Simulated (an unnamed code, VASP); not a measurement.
**Rb2Te (Fm-3m) in two plane-wave programs**

One calculation is typed for both programs; each brings its own data sets. How far apart do they land? The cell is taken from a series of runs on this material, whose earlier steps may have relaxed, scaled, displaced or heated it; both programs get it as it stands.

Calculated with the unnamed code; plane waves, with VASP 6.6.1 beside it; PBEsol.

## 1. The structure

Symmetry: Fm-3m, No. 225, cubic system. The conventional cell has a = 8.562 Å, b = 8.562 Å, c = 8.562 Å, α = 90.00°, β = 90.00°, γ = 90.00°. Nearest to Rb lie 4 Te at 3.71 Å. Nearest to Te lie 8 Rb at 3.71 Å. Farther neighbours and most contacts between anions are not listed.

## 2. The unnamed code: relaxation of cell and atoms, PBEsol

The unnamed code runs on its default PAW (the set named soft_2) files.

The relaxed volume is the usual yardstick between codes: in a stiff, nearly cubic crystal its relative difference is about their pressure difference at one cell divided by the bulk modulus.

The input, input.yaml:

```yaml
crystal:
  lattice:
    - [0.0, 4.2811044, 4.2811044]
    - [4.2811044, 0.0, 4.2811044]
    - [4.2811044, 4.2811044, 0.0]
  atoms:
    - { symbol: Rb, position: [0.25, 0.25, 0.25] }
    - { symbol: Rb, position: [0.75, 0.75, 0.75] }
    - { symbol: Te, position: [0.0, 0.0, 0.0] }
basis:
  ecutwfc: 420
  xc_grid: 2
hamiltonian:
  xc: pbesol
kpoints:
  mp_grid: { grid: [6, 6, 6] }
scf:
  occupations: { method: fermi_dirac, width: 0.01 }
  max_iter: 150
output:
  forces: true
  stress: true
relax:
  f_tol: 0.01
  max_steps: 60
  cell: {}
checkpoint:
  write: "../pbesol.run"
  compress: false
  write_wavefunctions: false
  write_every: 100000
```

The run is started by

```bash
> dft run input.yaml --threads 1 --pin off --max-ram 2355MiB --backend cpu --events-out ev --progress --plain --runs-dir out
```

Numbers of over 12 decimals in the logs are rounded to 6 here.

Output:

```text
Engine: dft, aarch64-unknown-linux-gnu
Pseudopotentials: kind: paw
Pseudopotential: Rb, paw, valence charge 9, recommended cutoff 420 eV (normal), Rb.paw
Pseudopotential: Te, paw, valence charge 16, recommended cutoff 420 eV (normal), Te.paw
Functional definition: PBEsol
  exchange = pbesol_x
  correlation = pbesol_c
Crystal: 3 atoms, lattice volume = 156.927 Å³
Basis set: ecut = 420 eV, 3119 PW (Γ), exchange–correlation on 90×90×90 points (8 copies of the dense FFT grid, shifted against one another)
Bands: 21, of which v1, the nominal top of the filled ones, is band 17 counted from 1 (16 counted from 0)
Symmetry: 48 space group operations
Space group: Fm-3m (ITA 225), of the structure as read, at distance tolerance 5.4e-5 Å
k-points: 16 of 216
Non-local potential: Rb, projectors of the file, l = 0: 3, l = 1: 2, l = 2: 2
Non-local potential: Te, projectors of the file, l = 0: 2, l = 1: 2, l = 2: 2, l = 3: 2
PAW form: soft (Blöchl's): semilocal exchange-correlation on the pseudo side does not see the compensation charge
PAW frozen core: Rb, regenerated for the run's functional, and the local potential with it (the file was generated under x = pbe(κ = 0.804, μ = 0.219515), c = pbe(β = 0.066725))
PAW frozen core: Te, regenerated for the run's functional, and the local potential with it (the file was generated under x = pbe(κ = 0.804, μ = 0.219515), c = pbe(β = 0.066725))
PAW one-centre angular grid: Rb, 110 points (default); XC on 64 Gauss nodes
PAW one-centre angular grid: Te, 590 points (default); XC on 64 Gauss nodes
Initial density: superposition of atomic densities (neutral atoms: chi_scale 0, normalization atom), corrected by the library's trained network
Initial wavefunctions: pseudopotential atomic-orbital guess
Functional: x = pbesol(κ = 0.804, μ = 0.123457), c = pbesol(β = 0.046)
SCF iter   1: F=—  HF=-13338.435035 eV  |F-HF|=—  |Δ(HF+E_count)|=         —  Δρ=1.24e-3  dr2=2.54e-3  ethr=1.77e-3  ⟨swp⟩=9.3  Hψ=1836  notcnv=0
preconditioner: auto → Resta (q_TF=auto, 2.114 Å⁻¹)  ε∞=2.3  [insulator: Δε(μ)=1.821 eV  Ē_g=11.544 eV  σ=0.010 eV  W_gap=1.00  n_scr=26 (ndim 8)  ℏωp=13.3 eV  f_vac=0.189  D(μ)=0.00/eV (n_scr^D=0)  ε∞_Penn≈2.3]
SCF iter   2: F=—  HF=-13338.435157 eV  |F-HF|=—  |Δ(HF+E_count)|=   1.23e-4  Δρ=6.16e-4  dr2=3.97e-4  ethr=7.47e-6  ⟨swp⟩=3.2  Hψ=910  notcnv=0
SCF iter   3: F=—  HF=-13338.435404 eV  |F-HF|=—  |Δ(HF+E_count)|=   2.46e-4  Δρ=2.12e-4  dr2=7.82e-5  ethr=1.17e-6  ⟨swp⟩=2.0  Hψ=444  notcnv=0
SCF iter   4: F=—  HF=-13338.435515 eV  |F-HF|=—  |Δ(HF+E_count)|=   1.12e-4  Δρ=2.65e-5  dr2=1.74e-6  ethr=2.30e-7  ⟨swp⟩=2.0  Hψ=453  notcnv=0
SCF iter   5: F=—  HF=-13338.435520 eV  |F-HF|=—  |Δ(HF+E_count)|=   4.23e-6  Δρ=6.77e-6  dr2=1.95e-7  ethr=5.13e-9  ⟨swp⟩=2.2  Hψ=481  notcnv=0
SCF iter   6: F=-13338.435520 eV  HF=-13338.435520 eV  |F-HF|=6.31e-8  |Δ(HF+E_count)|=   7.40e-7  Δρ=1.83e-6  dr2=1.21e-8  ethr=2.94e-10  ⟨swp⟩=5.8  Hψ=1370  notcnv=0
SCF 1 converged in 6 iterations: F = -13338.435520 eV  dr2 = 1.21e-8
  greatest PAW one-centre occupation: 0.998 electrons in one spin orbital (limit 2), on the Te atom at site 2 (counted from 0), in its partial waves of l = 2
relax step   1: F+E_penalty+E_count = -13338.43552034 eV  Δ(F+E_penalty+E_count) = +0.000e0 eV  max|allowed force component| = 2.467e-17 eV/Å  Δτ_max = 0.0000 Å  P = -0.527 GPa  Ω = 156.927 Å³  (6 SCF iters, dr2 threshold 1.00e-7 eV, accepted)
[...]
relax step   2: F+E_penalty+E_count = -13338.44307975 eV  Δ(F+E_penalty+E_count) = -7.559e-3 eV  max|allowed force component| = 6.939e-17 eV/Å  Δτ_max = 0.0000 Å  P = -0.336 GPa  Ω = 154.166 Å³  energy of the carried Pulay correction = +9.698e-5 eV  (5 SCF iters, dr2 threshold 3.00e-7 eV, accepted)
[...]
relax step   3: F+E_penalty+E_count = -13338.44780764 eV  Δ(F+E_penalty+E_count) = -4.728e-3 eV  max|allowed force component| = 1.357e-16 eV/Å  Δτ_max = 0.0000 Å  P = +0.031 GPa  Ω = 149.546 Å³  energy of the carried Pulay correction = +2.632e-4 eV  (5 SCF iters, dr2 threshold 2.82e-7 eV, accepted)
[...]
relax step   4: F+E_penalty+E_count = -13338.44755305 eV  Δ(F+E_penalty+E_count) = +2.546e-4 eV  max|allowed force component| = 1.172e-16 eV/Å  Δτ_max = 0.0000 Å  P = +0.030 GPa  Ω = 149.546 Å³  stress off target by 2.97e-2 GPa  SCF on the basis re-selected at this cell (its energy is not comparable with the rows above)  (6 SCF iters)
basis re-selected at this cell: Δ(F+E_penalty+E_count) = +2.546e-4 eV, ΔP = -0.001 GPa vs the last step (what re-selecting the basis moved, of the pressure what is left beyond the Pulay correction that the steps carried, after the strain that the cell walked since its last selection, with what the two solves' SCF thresholds leave and, on support functions, any second-order correction that the steps lacked; it is no measure of the basis error at this ecutwfc). The dense FFT grid was sized anew with the basis: this SCF ran on 40×40×40 points, the steps before it on 45×45×45, so part of this shift can come from that change (see relax.cell in the input reference). [rest of the remark cut]
SCF converged after 6 iterations
Free energy (F): -13338.447553 eV
Harris-Foulkes:  -13338.447553 eV  (|F-HF|=7.28e-12)
Internal energy: -13338.447553 eV  (E = F + TS)
E sigma→0 (E₀):  -13338.447553 eV
Fermi energy:    3.961278 eV
--- Per-component energies (eV) ---
  E_band       = -489.367087
  E_kinetic    = 567.212621
  E_local      = -3054.263981  (includes V_loc(G=0)·N_el)
  E_nonlocal   = 42.155674
  E_hartree    = 1395.428767
  E_xc         = -382.505318
  E_vxc        = -377.571413  (∫ρ·V_xc dr)
  E_paw        = -9723.922887  (= ΣΔE_a)
  E_vpaw       = -457.757209  (= ΣTr[D̂ρ^β])
  E_aug_tail   = -0.000187  (compensation charges beyond the density's cutoff)
  E_ewald      = -2183.174401
  E_core_change = 0.622157  (= ΣΔE_core)
  E_smearing   = -0.000000  (= −TS)
  E_closure    = 0.000000  (closes the sum)
  Σ components = -13338.447553   (vs F -13338.447553, Δ=0.00e0)
--- Forces (eV/Å), atoms counted from 1 ---
  atom   1  Rb     0.00000000     0.00000000     0.00000000
  atom   2  Rb    -0.00000000    -0.00000000    -0.00000000
  atom   3  Te    -0.00000000     0.00000000    -0.00000000
  max |Σ_I F_I| component: 3.70e-17 eV/Å
--- Stress (GPa, compression-positive) ---
        0.029739      -0.000000      -0.000000
       -0.000000       0.029739       0.000000
       -0.000000       0.000000       0.029739
  P = ⅓ Tr σ = 0.0297 GPa (0.297 kbar)
--- Relaxed structure (3 steps of the walk, 3 accepted, 1 SCFs on fresh bases) ---
  F+E_penalty+E_count = -13338.44755305 eV   max|allowed force component| = 1.172e-16 eV/Å   (the final SCF, on the basis selected at the relaxed cell)
  cell:  # Å, volume = 149.5458 Å³
    - [0, 4.212902, 4.212902]
    - [4.212902, 0, 4.212902]
    - [4.212902, 4.212902, 0]
  atoms:
    - { symbol: Rb, position: [0.250000, 0.250000, 0.250000] }
    - { symbol: Rb, position: [0.75, 0.75, 0.75] }
    - { symbol: Te, position: [0, 0, 0] }
```

Elapsed: 17 s, on 1 thread of Arm Neoverse V2, shared host.

## 3. VASP: relaxation of cell and atoms, PBEsol

The same cell, functional, mesh and smearing now go to VASP, with its own data sets.

Lines of VASP's logs that name or quote its potential files are left out.

The input, INCAR:

```
SYSTEM = Rb2Te
ALGO     = Normal         ! electronic algorithm
EDIFF    = 1E-6           ! SCF threshold, eV
EDIFFG   = -0.01          ! ionic threshold
ENCUT    = 600            ! plane-wave cutoff, eV
GGA      = PS             ! functional
IBRION   = 2              ! ionic algorithm
ISIF     = 3              ! what is computed and relaxed
ISMEAR   = -1             ! smearing method
LASPH    = .TRUE.         ! aspherical terms in the spheres
LCHARG   = .FALSE.        ! write CHGCAR
LREAL    = .FALSE.        ! projectors in reciprocal space
LWAVE    = .FALSE.        ! write WAVECAR
NELM     = 80             ! most SCF steps
NSW      = 80             ! ionic steps
PREC     = Accurate       ! precision mode
SIGMA    = 0.01           ! smearing width, eV
```

The input, POSCAR:

```
Rb2Te
1.0
    0.0000000000      4.2811044000      4.2811044000
    4.2811044000      0.0000000000      4.2811044000
    4.2811044000      4.2811044000      0.0000000000
Rb Te
2 1
Direct
    0.2500000000      0.2500000000      0.2500000000
    0.7500000000      0.7500000000      0.7500000000
    0.0000000000      0.0000000000      0.0000000000
```

The input, KPOINTS:

```
k-points
0
G
  6 6 6
  0 0 0
```

PAW data sets: Rb_sv and Te (PBE family, release 64).

The run is started by

```bash
> mpirun -np 1 vasp_std > vasp.out
```

Output:

```text
[banner, memory and clock lines left out]
POSCAR found type information on POSCAR RbTe
 POSCAR found :  2 types and       3 ions
|                                                                             |
|                                                                             |
|     You enforced a specific xc type in the INCAR file but a different       |
|     [... a line on the potential file left out ...]
|     I HOPE YOU KNOW WHAT YOU ARE DOING!                                     |
|                                                                             |

 LDA part: xc-table for (Slater+PW92), standard interpolation
 POSCAR, INCAR and KPOINTS ok, starting setup
 FFT: planning ... GRIDC
 FFT: planning ... GRID_SOFT
 FFT: planning ... GRID
 WAVECAR not read
 entering main loop
N       E                     dE             d eps       ncg     rms          rms(c)
DAV:   1     0.151796673478E+03    0.15180E+03   -0.10452E+04   512   0.133E+03
DAV:   2     0.395824325361E+01   -0.14784E+03   -0.14499E+03   688   0.237E+02
DAV:   3    -0.894466751791E+01   -0.12903E+02   -0.12891E+02   736   0.721E+01
DAV:   4    -0.930605969204E+01   -0.36139E+00   -0.36124E+00   800   0.115E+01
DAV:   5    -0.931563972606E+01   -0.95800E-02   -0.95800E-02   744   0.136E+00    0.370E+00
DAV:   6    -0.860232560364E+01    0.71331E+00   -0.14673E+00   536   0.446E+00    0.274E+00
DAV:   7    -0.848627748320E+01    0.11605E+00   -0.11604E+00   592   0.345E+00    0.165E+00
DAV:   8    -0.849912659943E+01   -0.12849E-01   -0.15328E-01   576   0.149E+00    0.392E-01
DAV:   9    -0.850208035183E+01   -0.29538E-02   -0.18841E-02   672   0.570E-01    0.235E-01
DAV:  10    -0.850362973025E+01   -0.15494E-02   -0.14755E-03   600   0.159E-01    0.102E-01
DAV:  11    -0.850571025066E+01   -0.20805E-02   -0.32952E-03   528   0.220E-01    0.297E-02
DAV:  12    -0.850584972220E+01   -0.13947E-03   -0.31776E-04   680   0.741E-02    0.144E-02
DAV:  13    -0.850590501490E+01   -0.55293E-04   -0.18448E-04   528   0.436E-02    0.120E-02
DAV:  14    -0.850590724956E+01   -0.22347E-05   -0.23121E-05   688   0.182E-02    0.695E-03
DAV:  15    -0.850590709790E+01    0.15166E-06   -0.23654E-06   512   0.599E-03
   1 F= -.85059071E+01 E0= -.85059071E+01  d E =-.850591E+01
       N       E                     dE             d eps       ncg     rms          rms(c)
DAV:   1    -0.858422999014E+01   -0.78323E-01   -0.15594E+00   512   0.760E+00    0.121E+00
DAV:   2    -0.853105426579E+01    0.53176E-01   -0.12655E-01   624   0.228E+00    0.606E-01
DAV:   3    -0.851363777967E+01    0.17416E-01   -0.64822E-02   744   0.144E+00    0.128E-01
DAV:   4    -0.851411948998E+01   -0.48171E-03   -0.34580E-03   672   0.293E-01    0.110E-01
DAV:   5    -0.851435928899E+01   -0.23980E-03   -0.48358E-04   776   0.145E-01    0.379E-02
DAV:   6    -0.851437314495E+01   -0.13856E-04   -0.50590E-05   568   0.487E-02    0.271E-02
DAV:   7    -0.851437465299E+01   -0.15080E-05   -0.17760E-05   408   0.200E-02    0.507E-03
DAV:   8    -0.851437582415E+01   -0.11712E-05   -0.29522E-06   504   0.934E-03    0.271E-03
DAV:   9    -0.851437731430E+01   -0.14901E-05   -0.22103E-06   384   0.689E-03    0.198E-03
DAV:  10    -0.851437771677E+01   -0.40247E-06   -0.35896E-07   424   0.290E-03
   2 F= -.85143777E+01 E0= -.85143777E+01  d E =-.847062E-02
       N       E                     dE             d eps       ncg     rms          rms(c)
DAV:   1    -0.856992388872E+01   -0.55547E-01   -0.11942E+00   512   0.668E+00    0.106E+00
DAV:   2    -0.852942225791E+01    0.40502E-01   -0.96978E-02   624   0.200E+00    0.533E-01
DAV:   3    -0.851599852791E+01    0.13424E-01   -0.50053E-02   728   0.127E+00    0.113E-01
DAV:   4    -0.851637778131E+01   -0.37925E-03   -0.27254E-03   680   0.261E-01    0.963E-02
DAV:   5    -0.851656172713E+01   -0.18395E-03   -0.35731E-04   760   0.126E-01    0.336E-02
DAV:   6    -0.851657459738E+01   -0.12870E-04   -0.41653E-05   568   0.456E-02    0.239E-02
DAV:   7    -0.851657512662E+01   -0.52923E-06   -0.11861E-05   408   0.175E-02    0.565E-03
DAV:   8    -0.851657569452E+01   -0.56790E-06   -0.17930E-06   464   0.687E-03
   3 F= -.85165757E+01 E0= -.85165757E+01  d E =-.106686E-01
[... lines that VASP prints between these steps are left out, but for these:]
 reached required accuracy - stopping structural energy minimisation
```

[end of part 1 of 2]

[Lines on the potential files, build, host, timing and source positions are cut from VASP's logs without a mark.]

[Logs are printed without paths, hosts, clocks, repeated set-up lines and the standing remarks that a program may print on its own settings, such as how far it seeks lower states.]

[Hosts, paths, dates, database ids (printed as entryN), source tags and the programs' standing remarks are cut or masked in the printed files.]

[VASP runs that did not converge can be left out without a line of their own.]
